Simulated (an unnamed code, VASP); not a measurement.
**Cross-check of BiBrO between VASP and the unnamed code**

Aim: how closely do two programs agree when they are given the same cell, functional and k mesh? The cell is taken from a series of runs on this material, whose earlier steps may have relaxed, scaled, displaced or heated it; both programs get it as it stands.

Main program and level: unnamed code; plane waves, with VASP 6.6.1 beside it; LDA.

### Step 1. The starting structure

Symmetry: P4/nmm, No. 129, tetragonal system. The conventional cell has a = 3.916 Å, b = 3.916 Å, c = 8.077 Å, α = 90.00°, β = 90.00°, γ = 90.00°. Nearest to Bi lie 4 O at 2.32 Å and 4 Br at 3.18 Å. Nearest to Br lie 4 Bi at 3.18 Å. Nearest to O lie 4 Bi at 2.32 Å. Farther neighbours and most contacts between anions are not listed.

Coordinates:

```xyz
6
Lattice="3.9160 0.0000 0.0000 0.0000 3.9160 0.0000 0.0000 0.0000 8.0770" Properties=species:S:1:pos:R:3 pbc="T T T"
Bi    0.0000    1.9580    1.2439
Bi    1.9580    0.0000    6.8331
Br    0.0000    1.9580    5.2743
Br    1.9580    0.0000    2.8027
O     0.0000    0.0000    0.0000
O     1.9580    1.9580    0.0000
```

### Step 2. VASP: single point, LDA

With cell and atoms fixed, the geometry can't cause a difference; cores, projectors, grids and the points listed under the comparison can.

Lines of VASP's logs that name or quote its potential files are left out.

File INCAR:

```
SYSTEM = BiBrO
ALGO     = Normal         ! electronic algorithm
EDIFF    = 1E-7           ! SCF threshold, eV
ENCUT    = 520            ! plane-wave cutoff, eV
ISIF     = 2              ! what is computed and relaxed
ISMEAR   = -1             ! smearing method
LASPH    = .TRUE.         ! aspherical terms in the spheres
LCHARG   = .FALSE.        ! write CHGCAR
LREAL    = .FALSE.        ! projectors in reciprocal space
LWAVE    = .FALSE.        ! write WAVECAR
NBANDS   = 37             ! bands
NELM     = 60             ! most SCF steps
PREC     = Accurate       ! precision mode
SIGMA    = 0.02           ! smearing width, eV
```

File POSCAR:

```
BiBrO
1.0
    3.9160000000      0.0000000000      0.0000000000
    0.0000000000      3.9160000000      0.0000000000
    0.0000000000      0.0000000000      8.0770000000
Bi Br O
2 2 2
Direct
    0.0000000000      0.5000000000      0.1540000000
    0.5000000000      0.0000000000      0.8460000000
    0.0000000000      0.5000000000      0.6530000000
    0.5000000000      0.0000000000      0.3470000000
    0.0000000000      0.0000000000      0.0000000000
    0.5000000000      0.5000000000      0.0000000000
```

File KPOINTS:

```
k-points
0
G
  6 6 4
  0 0 0
```

Potentials, in the order of the species: Bi_d, Br and O (LDA family, release 64).

Command:

```bash
$ mpirun -np 1 vasp_std > vasp.out
```

Numbers of over 12 decimals in the logs are rounded to 6 here.

Log:

```text
[banner, memory and clock lines left out]
POSCAR found type information on POSCAR BiBrO
 POSCAR found :  3 types and       6 ions
 LDA part: xc-table for (Slater(with rela. corr.)+CA(PZ))
 , standard interpolation
 POSCAR, INCAR and KPOINTS ok, starting setup
 FFT: planning ... GRIDC
 FFT: planning ... GRID_SOFT
 FFT: planning ... GRID
 WAVECAR not read
 entering main loop
N       E                     dE             d eps       ncg     rms          rms(c)
DAV:   1     0.621257255248E+03    0.62126E+03   -0.27373E+04  2220   0.167E+03
DAV:   2     0.526570706822E+02   -0.56860E+03   -0.54794E+03  2340   0.451E+02
DAV:   3    -0.318750726199E+02   -0.84532E+02   -0.81344E+02  2705   0.179E+02
DAV:   4    -0.359967059973E+02   -0.41216E+01   -0.40871E+01  2549   0.412E+01
DAV:   5    -0.361336185424E+02   -0.13691E+00   -0.13687E+00  2942   0.790E+00    0.122E+01
DAV:   6    -0.321503244517E+02    0.39833E+01   -0.14525E+01  3201   0.402E+01    0.529E+00
DAV:   7    -0.319491884991E+02    0.20114E+00   -0.32705E+00  2415   0.982E+00    0.307E+00
DAV:   8    -0.319253438843E+02    0.23845E-01   -0.64258E-01  2644   0.389E+00    0.122E+00
DAV:   9    -0.319080362397E+02    0.17308E-01   -0.46427E-02  3368   0.178E+00    0.442E-01
DAV:  10    -0.319069178802E+02    0.11184E-02   -0.14761E-02  2784   0.890E-01    0.882E-02
DAV:  11    -0.319069774842E+02   -0.59604E-04   -0.99292E-04  2752   0.187E-01    0.392E-02
DAV:  12    -0.319069884683E+02   -0.10984E-04   -0.11765E-04  2911   0.551E-02    0.186E-02
DAV:  13    -0.319069853064E+02    0.31620E-05   -0.46392E-05  3044   0.490E-02    0.101E-02
DAV:  14    -0.319069840654E+02    0.12410E-05   -0.73747E-06  2772   0.166E-02    0.295E-03
DAV:  15    -0.319069840969E+02   -0.31453E-07   -0.72401E-07  2476   0.425E-03
   1 F= -.31906984E+02 E0= -.31906984E+02  d E =-.919870E-12
```

OUTCAR, selected parts (step 2):

```text
 ion  position               nearest neighbor table
   1  0.000  0.500  0.154-   5 2.32   6 2.32   5 2.32   6 2.32   4 3.18   4 3.18   4 3.18   4 3.18
                             2 3.72   2 3.72   2 3.72   2 3.72
   2  0.500  0.000  0.846-   5 2.32   6 2.32   6 2.32   5 2.32   3 3.18   3 3.18   3 3.18   3 3.18
                             1 3.72   1 3.72   1 3.72   1 3.72
   3  0.000  0.500  0.653-   2 3.18   2 3.18   2 3.18   2 3.18
   4  0.500  0.000  0.347-   1 3.18   1 3.18   1 3.18   1 3.18
   5  0.000  0.000  0.000-   1 2.32   2 2.32   1 2.32   2 2.32
   6  0.500  0.500  0.000-   1 2.32   2 2.32   2 2.32   1 2.32

----------------------------------------------------------------------------------------

  volume of cell :     123.8612

  direct lattice vectors                    reciprocal lattice vectors
     3.916000000  0.000000000  0.000000000     0.255362615  0.000000000  0.000000000
     0.000000000  3.916000000  0.000000000     0.000000000  0.255362615  0.000000000
     0.000000000  0.000000000  8.077000000     0.000000000  0.000000000  0.123808345

 Following reciprocal coordinates:
            Coordinates               Weight
  0.000000  0.000000  0.000000      1.000000
  0.166667  0.000000  0.000000      4.000000
  0.333333  0.000000  0.000000      4.000000
  0.500000  0.000000  0.000000      2.000000
  0.166667  0.166667  0.000000      4.000000
  0.333333  0.166667  0.000000      8.000000
  0.500000  0.166667  0.000000      4.000000
  0.333333  0.333333  0.000000      4.000000
  0.500000  0.333333  0.000000      4.000000
  0.500000  0.500000  0.000000      1.000000
[...]
13      -8.9322      2.00000
     14      -8.9322      2.00000
     15      -5.8722      2.00000
     16      -5.8722      2.00000
     17      -0.7011      2.00000
     18      -0.7011      2.00000
     19       0.7925      2.00000
     20       0.7925      2.00000
     21       1.9870      2.00000
     22       1.9870      2.00000
     23       2.4569      2.00000
     24       2.4569      2.00000
     25       2.8836      2.00000
     26       2.8836      2.00000
     27       3.3559      2.00000
     28       3.3559      2.00000
     29       7.7281      0.00000
     30       7.7281      0.00000
     31       9.2293      0.00000
     32       9.2293      0.00000
     33      10.1651      0.00000
     34      10.1651      0.00000
     35      13.0916      0.00000
     36      13.0916      0.00000
     37      14.4371      0.00000

 k-point    20 :       0.5000    0.5000    0.2500
  band No.  band energies     occupation
      1     -18.0459      2.00000
      2     -18.0459      2.00000
      3     -17.8315      2.00000
      4     -17.8315      2.00000
      5     -17.7891      2.00000
      6     -17.7891      2.00000
      7     -17.7887      2.00000
      8     -17.7887      2.00000
      9     -17.7741      2.00000
     10     -17.7741      2.00000
     11     -12.5861      2.00000
     12     -12.5861      2.00000
     13      -8.8833      2.00000
     14      -8.8833      2.00000
     15      -6.0831      2.00000
     16      -6.0831      2.00000
     17      -0.5511      2.00000
     18      -0.5511      2.00000
     19       0.7652      2.00000
     20       0.7652      2.00000
     21       1.3112      2.00000
     22       1.3112      2.00000
     23       2.6666      2.00000
     24       2.6666      2.00000
     25       3.0502      2.00000
     26       3.0502      2.00000
     27       3.1528      2.00000
     28       3.1528      2.00000
     29       7.6762      0.00000
     30       7.6762      0.00000
     31       9.2219      0.00000
     32       9.2219      0.00000
     33      10.0763      0.00000
     34      10.0763      0.00000
     35      13.3245      0.00000
     36      13.3245      0.00000
     37      14.8021      0.00000

 k-point    21 :       0.0000    0.0000    0.5000
  band No.  band energies     occupation
      1     -18.0529      2.00000
      2     -17.8652      2.00000
      3     -17.8652      2.00000
      4     -17.8522      2.00000
      5     -17.8478      2.00000
      6     -17.8174      2.00000
      7     -17.7940      2.00000
      8     -17.7917      2.00000
      9     -17.7917      2.00000
     10     -17.7642      2.00000
     11     -14.3860      2.00000
     12     -11.7458      2.00000
     13      -9.7293      2.00000
     14      -9.1383      2.00000
     15      -5.5473      2.00000
     16      -3.2013      2.00000
     17      -0.7265      2.00000
     18      -0.7265      2.00000
     19       2.1018      2.00000
     20       2.1259      2.00000
     21       2.1936      2.00000
     22       2.1936      2.00000
     23       2.8484      2.00000
     24       2.8484      2.00000
     25       3.1415      2.00000
     26       3.6437      2.00000
     27       3.6437      2.00000
     28       3.9574      2.00000
     29       6.1662      0.00000
     30       6.4473      0.00000
     31       8.7698      0.00000
     32       8.7698      0.00000
     33      10.7065      0.00000
     34      10.7065      0.00000
     35      11.1746      0.00000
     36      11.7591      0.00000
     37      13.6236      0.00000

 k-point    22 :       0.1667    0.0000    0.5000
  band No.  band energies     occupation
      1     -18.0445      2.00000
      2     -17.8628      2.00000
      3     -17.8627      2.00000
      4     -17.8482      2.00000
      5     -17.8411      2.00000
      6     -17.8215      2.00000
      7     -17.8119      2.00000
      8     -17.8118      2.00000
      9     -17.7801      2.00000
     10     -17.7672      2.00000
     11     -14.1912      2.00000
     12     -11.8771      2.00000
     13      -9.6129      2.00000
     14      -9.0912      2.00000
     15      -5.6398      2.00000
     16      -3.6015      2.00000
     17      -0.7322      2.00000
     18      -0.5448      2.00000
     19       1.5362      2.00000
     20       1.9522      2.00000
     21       2.0165      2.00000
     22       2.0481      2.00000
     23       2.9184      2.00000
     24       2.9313      2.00000
     25       2.9315      2.00000
     26       3.6742      2.00000
     27       3.6908      2.00000
     28       3.7952      2.00000
     29       6.9905      0.00000
     30       7.2854      0.00000
     31       8.7831      0.00000
     32       8.8413      0.00000
     33       9.6263      0.00000
     34      10.3018      0.00000
     35      11.7966      0.00000
     36      12.8167      0.00000
     37      13.5763      0.00000

 [... further k-points ...]

------------------------ aborting loop because EDIFF is reached ----------------------------------------

  FORCE on cell =-STRESS in cart. coord.  units (eV):
  Direction    XX          YY          ZZ          XY          YZ          ZX
  --------------------------------------------------------------------------------------
  augment   253.81905   253.81905   251.88273     0.00000    -0.00000    -0.00000
  -------------------------------------------------------------------------------------
  Total       -1.9319251     -1.9319251     -1.4857594      0.0000000      0.0000000      0.0000000
  in kB      -24.9899514    -24.9899514    -19.2186830      0.0000000      0.0000000      0.0000000
  external PRESSURE =     -23.0661953 kB  Pullay stress =       0.0000000 kB

 VOLUME and BASIS-vectors are now :
 -----------------------------------------------------------------------------
  energy-cutoff  :      520.00
  volume of cell :      123.86
      direct lattice vectors                 reciprocal lattice vectors
     3.916000000  0.000000000  0.000000000     0.255362615  0.000000000  0.000000000
     0.000000000  3.916000000  0.000000000     0.000000000  0.255362615  0.000000000
     0.000000000  0.000000000  8.077000000     0.000000000  0.000000000  0.123808345

 POSITION                                       TOTAL-FORCE (eV/Angst)
 -----------------------------------------------------------------------------------
      0.00000      1.95800      1.24386        -0.000000      0.000000      0.020850
      1.95800      0.00000      6.83314        -0.000000      0.000000     -0.020850
      0.00000      1.95800      5.27428        -0.000000      0.000000      0.184170
      1.95800      0.00000      2.80272        -0.000000     -0.000000     -0.184170
      0.00000      0.00000      0.00000        -0.000000      0.000000     -0.000000
      1.95800      1.95800      0.00000         0.000000     -0.000000     -0.000000
 -----------------------------------------------------------------------------------
    total drift:                                0.000000      0.000000      0.000000

  FREE ENERGIE OF THE ION-ELECTRON SYSTEM (eV)
  ---------------------------------------------------
  free  energy   TOTEN  =       -31.9069840969 eV

  energy  without entropy=      -31.9069840969  energy(sigma->0) =      -31.90698410

[... 2 further parts left out ...]
```

The run ends at a pressure of -2.31 GPa, with forces up to 0.18 eV/Å.

[end of part 1 of 2]

[Lines on the potential files, build, host, timing and source positions are cut from VASP's logs without a mark.]

[Logs are printed without paths, hosts, clocks, repeated set-up lines and the standing remarks that a program may print on its own settings, such as how far it seeks lower states.]

[Hosts, paths, dates, database ids (printed as entryN), source tags and the programs' standing remarks are cut or masked in the printed files.]

[VASP runs that did not converge can be left out without a line of their own.]
